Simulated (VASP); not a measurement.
# SrTiO3 (Tausonite): gap on the k-mesh against volume scale, fitted and tested on a withheld row

System: SrTiO3 (Tausonite), 1 Sr, 1 Ti and 3 O in the cell, space group Pm-3m. From the study “A VASP study of SrTiO3 (Tausonite) (PBEsol): structure first, properties next”.

Method: PBEsol; plane waves and PAW (Sr_sv, Ti_sv, O) (VASP 6.6.1). Settings shared by all rows: PAW datasets (Sr_sv, Ti_sv, O), PAW release PBE 64, 6×6×6 k-mesh, ENCUT 520 eV, ISMEAR 0, SIGMA 0.05 eV. The other levels ran on the cell relaxed with PBEsol, and without spin-orbit coupling unless named. Measured elastic constants soften with temperature, which the static lattice leaves out. Semilocal functionals usually underestimate gaps. No search among competing phases was made, and a listed structure need not be the one stable at ambient conditions. All values are for a static lattice at zero temperature.

The table, with one value held back:

| volume scale | gap on the k-mesh (eV) |
| --- | --- |
| 0.94 | 1.9138 |
| 0.96 | 1.8800 |
| 0.98 | ? |
| 1 | 1.8124 |
| 1.02 | 1.7779 |
| 1.04 | 1.7430 |
| 1.06 | 1.7086 |

Q: What gap on the k-mesh should the row at volume scale = 0.98 hold? Fit a suitable law to the other rows.

**Law.** While the same band edges bound the gap, it moves smoothly with the deformation; a parabola in u = ln(V/1) holds the slope and its change. In symbols, E_g = c0 + c1 u + c2 u², with gap on the k-mesh in eV.

**Fit.** Least squares on 6 rows gives c0 = 1.81221, c1 = -1.71242 and c2 = -1.16012.

| volume scale | u | computed | fit | computed − fit |
| --- | --- | --- | --- | --- |
| 0.94 | -0.061875 | 1.9138 | 1.91373 | 0.00007 |
| 0.96 | -0.040822 | 1.8800 | 1.88018 | -0.00018 |
| 1 | 0 | 1.8124 | 1.81221 | 0.00019 |
| 1.02 | 0.019803 | 1.7779 | 1.77784 | 0.00006 |
| 1.04 | 0.039221 | 1.7430 | 1.74326 | -0.00026 |
| 1.06 | 0.058269 | 1.7086 | 1.70849 | 0.00011 |

The slope at u = 0 is -1.71 eV per unit of ln V, the volume deformation potential of the gap.

**Prediction.** At volume scale = 0.98, u = -0.020203, so the law predicts 1.84633 eV. The computed value is 1.8465 eV, 0.00017 above the prediction (under 0.1 % of it). The row lies between fitted rows, so this is an interpolation. The miss is about equal to the rms residual of the fit, 0.00016.

Measured cost of this study's runs, whether or not they are used above (VASP, SCF, PBEsol, SrTiO3, 5 atoms, k-mesh 6×6×6, cutoff 520 eV): 7 runs, 30 to 41 s each, on 4 MPI ranks of AMD EPYC 7R43 (Zen 3), shared host.

[Hosts, paths, dates, database ids (printed as entryN), source tags and the programs' standing remarks are cut or masked in the printed files.]

[A measured line is paired with the nearest computed mode of its activity, which favours agreement.]

[In band tables of VASP the shares of atoms and orbitals are scaled to a sum of 1 inside the atoms' spheres.]
